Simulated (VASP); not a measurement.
# Ba8Zr8S23 (a cell with a defect) in VASP: single point with PBE

Aim: the single point of Ba8Zr8S23 (a cell with a defect) with PBE.

Program: VASP 6.6.1. These are calculated values, not measurements. Logs are shortened: lines on timing, memory, paths and dates and some standing lists are left out, and cuts for length are marked.

## (1) The cell of the first run

The cell holds a defect, 39 atoms: a = 12.251 Å, b = 10.036 Å, c = 12.327 Å, α = 65.50°, β = 48.20°, γ = 66.30°.

## (2) Single point, PBE

INCAR reads:

```
SYSTEM = Ba8Zr8S23
PREC = Accurate
ENCUT = 520
EDIFF = 1E-6
ISMEAR = 0
SIGMA = 0.01
LREAL = Auto
LASPH = .TRUE.
NELM = 100
ALGO = Normal
ISIF = 2
LWAVE = .FALSE.
LCHARG = .TRUE.
GGA = PE
LELF = .TRUE.
LVHAR = .TRUE.
NBANDS = 182
```

KPOINTS reads:

```
Automatic mesh
0
G
  1 1 1
  0 0 0
```

POSCAR reads:

```
Ba8Zr8S23
1.0
    0.0000000000     10.0327539400      7.0301273400
    7.1619871200      0.0000000000      7.0301273400
    7.1619871200     10.0327539400      0.0000000000
Ba Zr S
8 8 23
Direct
    0.1325644853      0.9108008196      0.1335816889
    0.5970024677      0.4193165295      0.6436320298
    0.3938795126      0.1168792760      0.3543318885
    0.9038554337      0.5841883453      0.8481777930
    0.1065525042      0.3973936129      0.1378151677
    0.6265238230      0.8775135857      0.6304497610
    0.3780475426      0.5596466580      0.3790170411
    0.8897234878      0.1256462410      0.8482078301
    0.2592023818      0.2553556336      0.7357365049
    0.7758228125      0.7536069983      0.2441329525
    0.2501329532      0.7728918812      0.7458422563
    0.7538322961      0.2611568132      0.2493437271
    0.0061957634      0.0196798954      0.4929945379
    0.5004665881      0.5205438881     -0.0012309172
    0.0146632719      0.5089107510      0.4886356560
    0.5099351205      0.0221823438     -0.0295043336
    0.4181536239      0.1419764492      0.8292351732
    0.9148444134      0.6712912303      0.3371795474
    0.1405633123      0.9293259305      0.6076878895
    0.6485078800      0.4001511756      0.1038846910
    0.3546881997      0.6219324132      0.8937948895
    0.8628632225      0.0913636715      0.3898684213
    0.1195366238      0.3458465338      0.6293840063
    0.2594739067      0.5081001506      0.7184806273
    0.7455714586      0.0193390490      0.1924076674
    0.0129960615      0.2583348426      0.0169027651
    0.5078179103      0.7675087611      0.5015115708
    0.2601741262      0.4334971067      0.2560661986
    0.7705201582      0.9228062567      0.7787169743
    0.4558255723      0.7536181576      0.0593332768
    0.9244884683      0.2762069448      0.5265896650
    0.1913889063      0.9900973349      0.8313397880
    0.7014304437      0.4985235170      0.3095865199
    0.4937708042      0.1938316280      0.4906754428
    0.9721525792      0.7074293600      0.9891184545
    0.2530283090      0.0287827749      0.2402449160
    0.7377812165      0.5269454778      0.7402604899
    0.0422720517      0.7328457027      0.4931576972
    0.5447437337      0.2244448642      0.9954497716
```

Potentials or basis: VASP PAW PBE potentials, release 64 (Ba_sv, Zr_sv, S).

On the command line:

```bash
cat potpaw_PBE.64/Ba_sv/POTCAR potpaw_PBE.64/Zr_sv/POTCAR potpaw_PBE.64/S/POTCAR > POTCAR
mpirun -np 1 vasp_gam > vasp.out
```

OUTCAR:

```text
SYSTEM = Ba8Zr8S23
   PREC = Accurate
   ENCUT = 520
   EDIFF = 1E-6
   ISMEAR = 0
   LREAL = Auto
   LASPH = .TRUE.
   NELM = 100
   ISIF = 2
   GGA = PE

 ion  position               nearest neighbor table
   1  0.133  0.911  0.134-  32 3.08  22 3.19  30 3.22  18 3.23  36 3.25  26 3.30  38 3.54  17 3.68
                            16 4.07  13 4.09  12 4.26   9 4.30
   2  0.597  0.419  0.644-  31 3.10  33 3.21  21 3.26  17 3.27  37 3.30  27 3.30  24 3.37  39 3.65
                            11 4.08  14 4.17  16 4.20  10 4.26   6 4.68
   3  0.394  0.117  0.354-  34 3.08  28 3.08  19 3.13  25 3.20  39 3.30  36 3.35  27 3.42  23 3.62
                            13 4.24  11 4.25   7 4.50
   4  0.904  0.584  0.848-  35 3.13  20 3.13  29 3.15  23 3.28  38 3.31  24 3.34  26 3.37  37 3.38
                             9 4.00  15 4.00  14 4.20  12 4.21   8 4.67   7 4.74
   5  0.107  0.397  0.138-  28 3.23  26 3.28  35 3.31  21 3.33  18 3.44  36 3.51  31 3.54  33 3.72
                            10 4.01  12 4.21  15 4.21  13 4.23
   6  0.627  0.878  0.630-  22 3.17  37 3.27  34 3.28  17 3.34  27 3.42  29 3.51  18 3.62  21 3.71
                            16 4.14  14 4.18  11 4.28   2 4.68
   7  0.378  0.560  0.379-  20 3.21  30 3.22  38 3.24  24 3.25  33 3.28  23 3.33  34 3.41  28 3.46
                             9 3.83  15 3.89  12 3.97  14 4.01   3 4.50   4 4.74
   8  0.890  0.126  0.848-  19 3.15  23 3.17  25 3.17  39 3.17  32 3.27  31 3.39  29 3.54  13 4.08
                            11 4.16  16 4.27  15 4.28   4 4.67
   9  0.259  0.255  0.736-  24 2.46  23 2.49  34 2.51  17 2.56  32 2.65  26 2.68   7 3.83   4 4.00
                             1 4.30
  10  0.776  0.754  0.244-  18 2.36  25 2.40  35 2.47  27 2.64  33 2.69   5 4.01   2 4.26
  11  0.250  0.773  0.746-  32 2.45  19 2.51  27 2.52  21 2.55  35 2.75  24 2.76   2 4.08   8 4.16
                             3 4.25   6 4.28
  12  0.754  0.261  0.249-  26 2.48  33 2.50  20 2.53  22 2.55  34 2.62  25 2.85   7 3.97   5 4.21
                             4 4.21   1 4.26
  13  0.006  0.020  0.493-  31 2.46  36 2.51  19 2.52  22 2.53  38 2.73  29 2.75   8 4.08   1 4.09
                             5 4.23   3 4.24
  14  0.500  0.521  0.999-  30 2.49  37 2.50  21 2.54  20 2.55  28 2.61  39 2.81   7 4.01   2 4.17
                             6 4.18   4 4.20
  15  0.015  0.509  0.489-  38 2.43  23 2.50  28 2.51  18 2.56  37 2.67  31 2.72   7 3.89   4 4.00
                             5 4.21   8 4.28
  16  0.510  0.022  0.970-  17 2.35  39 2.41  29 2.47  30 2.63  36 2.65   1 4.07   6 4.14   2 4.20
                             8 4.27
  17  0.418  0.142  0.829-  16 2.35   9 2.56   2 3.27   6 3.34   1 3.68
  18  0.915  0.671  0.337-  10 2.36  15 2.56   1 3.23   5 3.44   6 3.62
  19  0.141  0.929  0.608-  11 2.51  13 2.52   3 3.13   8 3.15
  20  0.649  0.400  0.104-  12 2.53  14 2.55   4 3.13   7 3.21
  21  0.355  0.622  0.894-  14 2.54  11 2.55   2 3.26   5 3.33   6 3.71
  22  0.863  0.091  0.390-  13 2.53  12 2.55   6 3.17   1 3.19
  23  0.120  0.346  0.629-   9 2.49  15 2.50   8 3.17   4 3.28   7 3.33   3 3.62
  24  0.259  0.508  0.718-   9 2.46  11 2.76   7 3.25   4 3.34   2 3.37
  25  0.746  0.019  0.192-  10 2.40  12 2.85   8 3.17   3 3.20
  26  0.013  0.258  0.017-  12 2.48   9 2.68   5 3.28   1 3.30   4 3.37
  27  0.508  0.768  0.502-  11 2.52  10 2.64   2 3.30   6 3.42   3 3.42
  28  0.260  0.433  0.256-  15 2.51  14 2.61   3 3.08   5 3.23   7 3.46
  29  0.771  0.923  0.779-  16 2.47  13 2.75   4 3.15   6 3.51   8 3.54
  30  0.456  0.754  0.059-  14 2.49  16 2.63   7 3.22   1 3.22
  31  0.924  0.276  0.527-  13 2.46  15 2.72   2 3.10   8 3.39   5 3.54
  32  0.191  0.990  0.831-  11 2.45   9 2.65   1 3.08   8 3.27
  33  0.701  0.499  0.310-  12 2.50  10 2.69   2 3.21   7 3.28   5 3.72
  34  0.494  0.194  0.491-   9 2.51  12 2.62   3 3.08   6 3.28   7 3.41
  35  0.972  0.707  0.989-  10 2.47  11 2.75   4 3.13   5 3.31
  36  0.253  0.029  0.240-  13 2.51  16 2.65   1 3.25   3 3.35   5 3.51
  37  0.738  0.527  0.740-  14 2.50  15 2.67   6 3.27   2 3.30   4 3.38
  38  0.042  0.733  0.493-  15 2.43  13 2.73   7 3.24   4 3.31   1 3.54
  39  0.545  0.224  0.995-  16 2.41  14 2.81   8 3.17   3 3.30   2 3.65

  LATTYP: Found a face centered orthorhombic cell.
 ALAT       =    14.0602546800
 B/A-ratio  =     1.0187563857
 C/A-ratio  =     1.4271084228

  Lattice vectors:

 A1 = (   7.1619871200,  10.0327539400,   0.0000000000)
 A2 = (   0.0000000000,  10.0327539400,   7.0301273400)
 A3 = (   7.1619871200,   0.0000000000,   7.0301273400)

Analysis of symmetry for initial positions (statically):
=====================================================================
 Subroutine PRICEL returns:
 Original cell was already a primitive cell.

 Routine SETGRP: Setting up the symmetry group for a
 face centered orthorhombic supercell.

 Subroutine GETGRP returns: Found  1 space group operations
 (whereof  1 operations were pure point group operations)
 out of a pool of  8 trial point group operations.

The static configuration has the point symmetry C_1 .

Analysis of symmetry for dynamics (positions and initial velocities):
=====================================================================
 Subroutine PRICEL returns:
[... 118 lines left out ...]
 generate k-points for:    1    1    1

 Generating k-lattice:

  Cartesian coordinates                     Fractional coordinates (reciprocal lattice)
    -0.069813027  0.049836765  0.071122467     1.000000000  0.000000000  0.000000000
     0.069813027 -0.049836765  0.071122467     0.000000000  1.000000000  0.000000000
     0.069813027  0.049836765 -0.071122467     0.000000000  0.000000000  1.000000000

  Length of vectors
     0.111426959  0.111426959  0.111426959

  Shift w.r.t. Gamma in fractional coordinates (k-lattice)
     0.000000000  0.000000000  0.000000000

 Subroutine IBZKPT returns following result:
 ===========================================

 Found      1 irreducible k-points:

 Following reciprocal coordinates:
            Coordinates               Weight
  0.000000  0.000000  0.000000      1.000000
   k-points           NKPTS =      1   k-points in BZ     NKDIM =      1   number of bands    NBANDS=    182
   number of dos      NEDOS =    301   number of ions     NIONS =     39
   total plane-waves  NPLWV = 737280
   dimension x,y,z NGX =    96 NGY =   80 NGZ =   96
   dimension x,y,z NGXF=   192 NGYF=  160 NGZF=  192
   ions per type =               8   8  23
   NGX,Y,Z   is equivalent  to a cutoff of  13.03, 13.25, 12.95 a.u.
   NGXF,Y,Z  is equivalent  to a cutoff of  26.06, 26.50, 25.89 a.u.
 SYSTEM =  Ba8Zr8S23
   PREC   = accura    normal or accurate (medium, high low for compatibility)
   ISTART =      0    job   : 0-new  1-cont  2-samecut
   ICHARG =      2    charge: 1-file 2-atom 10-const
   ISPIN  =      1    spin polarized calculation?
   LNONCOLLINEAR =      F non collinear calculations
   LSORBIT =      F    spin-orbit coupling
   LASPH  =      T    aspherical Exc in radial PAW
   ENCUT  =  520.0 eV  38.22 Ry    6.18 a.u.  22.78 18.66 22.92*2*pi/ulx,y,z
   NELM   =    100;   NELMIN=  2; NELMDL= -5     # of ELM steps
   EDIFF  = 0.1E-05   stopping-criterion for ELM
   LREAL  =      T    real-space projection
   EDIFFG = 0.1E-04   stopping-criterion for IOM
   NSW    =      0    number of steps for IOM
[... 5 lines left out ...]
   TEBEG  =    0.0;   TEEND  =   0.0 temperature during run
   PSTRESS=    0.0 pullay stress
   NELECT =     314.0000    total number of electrons
   NUPDOWN=      -1.0000    fix difference up-down
   EMIN   =  10.00;   EMAX   =-10.00  energy-range for DOS
   EFERMI =   0.00;   METHOD = LEGACY
   ISMEAR =     0;   SIGMA  =   0.01  broadening in eV -4-tet -1-fermi 0-gaus
   EFERMI_NEDOS =   21; number of points for ismear=-14 and -15
   IALGO  =     38    algorithm
   IMIX   =      4    mixing-type and parameters
     AMIX     =   0.40;   BMIX     =  1.00
     AMIX_MAG =   1.60;   BMIX_MAG =  1.00
  volume/ion in A,a.u.               =      25.90       174.82
  Fermi-wavevector in a.u.,A,eV,Ry     =   1.108926  2.095566 16.731302  1.229716
  Thomas-Fermi vector in A             =   2.245459
   LORBIT       =      0    0 simple, 1 ext, 2 COOP (PROOUT), +10 PAW based schemes
   GGA     = PE    functional components
   LHFCALC =     F    Hartree Fock is set to
   AEXX    =    0.0000 exact exchange contribution
   IVDW    =     0    specifies the selected vdW correction
   LEPSILON=     F    determine dielectric tensor
   LRPA    =     F    only Hartree local field effects (RPA)
 non-spin polarized calculation
 Gauss-broadening in eV      SIGMA  =   0.01
  energy-cutoff  :      520.00
  volume of cell :     1010.29
 maximum number of plane-waves:     13593
 NGX is ok and might be reduce to    90
   NGX = 45   NGY = 37   NGZ = 45

 number of electron     314.0000000 magnetization

 Free energy of the ion-electron system (eV)
  ---------------------------------------------------
  ext. energy  EPLUGINS =         0.00000000
  ---------------------------------------------------
  free energy    TOTEN  =      -247.66072451 eV

  energy without entropy =     -247.66072451  energy(sigma->0) =     -247.66072451

 E-fermi :   4.8137     XC(G=0):  -9.3148

 val. band max:        4.7463773003   @ k =   0.0000   0.0000   0.0000
 cond. band min:       5.0281036368   @ k =   0.0000   0.0000   0.0000
 fundamental gap:      0.2817263365
 Fermi energy:         4.8137059949

 k-point     1 :       0.0000    0.0000    0.0000
  band No.  band energies     occupation
      1     -45.1674      2.00000
      2     -45.1652      2.00000
      3     -45.0782      2.00000
      4     -45.0760      2.00000
      5     -45.0501      2.00000
      6     -45.0424      2.00000
[... 161 lines left out ...]
    168       6.3464      0.00000
    169       6.3944      0.00000
 [bands above 169 left out]

------------------------ aborting loop because EDIFF is reached ----------------------------------------

  FORCE on cell =-STRESS in cart. coord.  units (eV):
  Direction    XX          YY          ZZ          XY          YZ          ZX
  --------------------------------------------------------------------------------------
  -------------------------------------------------------------------------------------
  Total       -0.0499976     11.0921449     -1.4759255     -0.6187981     -0.5564018      1.9083019
  in kB       -0.0792890     17.5905424     -2.3406050     -0.9813245     -0.8823730      3.0262917
  external PRESSURE =       5.0568828 kB  Pullay stress =       0.0000000 kB

 VOLUME and BASIS-vectors are now :
 -----------------------------------------------------------------------------
  energy-cutoff  :      520.00
  volume of cell :     1010.29
      direct lattice vectors                 reciprocal lattice vectors
     0.000000000 10.032753940  7.030127340    -0.069813027  0.049836765  0.071122467
     7.161987120  0.000000000  7.030127340     0.069813027 -0.049836765  0.071122467
     7.161987120 10.032753940  0.000000000     0.069813027  0.049836765 -0.071122467

 POSITION                                       TOTAL-FORCE (eV/Angst)
 -----------------------------------------------------------------------------------
      7.47985      2.67018      7.33499        -0.010970      0.012413     -0.021235
      7.61282     12.44698      7.14485        -0.002711      0.000513     -0.022569
      3.37481      7.50662      3.59070        -0.020322     -0.002734     -0.020639
     10.25859     17.57772     10.46114        -0.003636     -0.001663      0.002428
      3.83316      2.45168      3.54281        -0.014621      0.000380     -0.017733
     10.80001     12.61091     10.57357        -0.001364      0.008255     -0.030497
[... 31 lines left out ...]
      8.78062      5.37183      5.44918         0.006982     -0.021371     -0.006080
      8.73687     15.45238      5.40749         0.012678     -0.030839     -0.014927
 -----------------------------------------------------------------------------------
    total drift:                                0.004948      0.004700     -0.001069

  FREE ENERGIE OF THE ION-ELECTRON SYSTEM (eV)
  ---------------------------------------------------
  free  energy   TOTEN  =      -247.6607245132 eV

  energy  without entropy=     -247.6607245132  energy(sigma->0) =     -247.66072451
```

Wall time 11 min (1 thread of Intel Xeon Platinum 8488C (Sapphire Rapids), shared host); peak memory 1.3 GiB.

What came out:

```
Free energy   : -247.6607 eV
Pressure      : 0.5 GPa
Largest force : 0.048 eV/Å
```

Forces on the atoms (eV/Å):
```
Ba  -0.011  0.012 -0.021
Ba  -0.003  0.001 -0.023
Ba  -0.020 -0.003 -0.021
Ba  -0.004 -0.002  0.002
Ba  -0.015  0.000 -0.018
Ba  -0.001  0.008 -0.030
Ba   0.031  0.006  0.016
Ba   0.008 -0.008 -0.012
Zr  -0.006 -0.001  0.010
Zr   0.001 -0.003  0.000
Zr  -0.001  0.003 -0.001
Zr   0.001  0.003  0.003
Zr   0.010 -0.001  0.001
Zr   0.005 -0.007  0.003
Zr   0.002 -0.001  0.011
Zr   0.005  0.004  0.002
S    0.014  0.003 -0.007
S    0.003 -0.005 -0.017
S   -0.033 -0.001 -0.031
S   -0.027  0.000 -0.025
S    0.024  0.001  0.012
S    0.030 -0.002  0.029
S   -0.016  0.000  0.011
S    0.015  0.011 -0.013
S    0.005  0.042 -0.001
S   -0.008 -0.016 -0.015
S   -0.006 -0.013 -0.004
S    0.029 -0.014  0.026
S    0.022 -0.019  0.015
S   -0.025 -0.004  0.031
S   -0.041  0.021  0.015
S   -0.038 -0.016  0.022
S   -0.021 -0.003  0.026
S    0.031  0.019  0.017
S    0.035  0.008  0.024
S   -0.006  0.012 -0.001
S   -0.010  0.016 -0.012
S    0.007 -0.021 -0.006
S    0.013 -0.031 -0.015
```

Levels at points of the mesh, in eV from the Fermi level:
```csv
k point,band 153,band 154,band 155,band 156,band 157,band 158,band 159,band 160,band 161,band 162
"(0.00, 0.00, 0.00)",-1.53,-1.49,-1.43,-1.36,-0.07,0.21,0.58,0.80,0.92,0.97
```

Caveat: the k points lie up to 0.70 Å⁻¹ apart; spin-orbit coupling is left out, which moves the levels of the heavy elements.
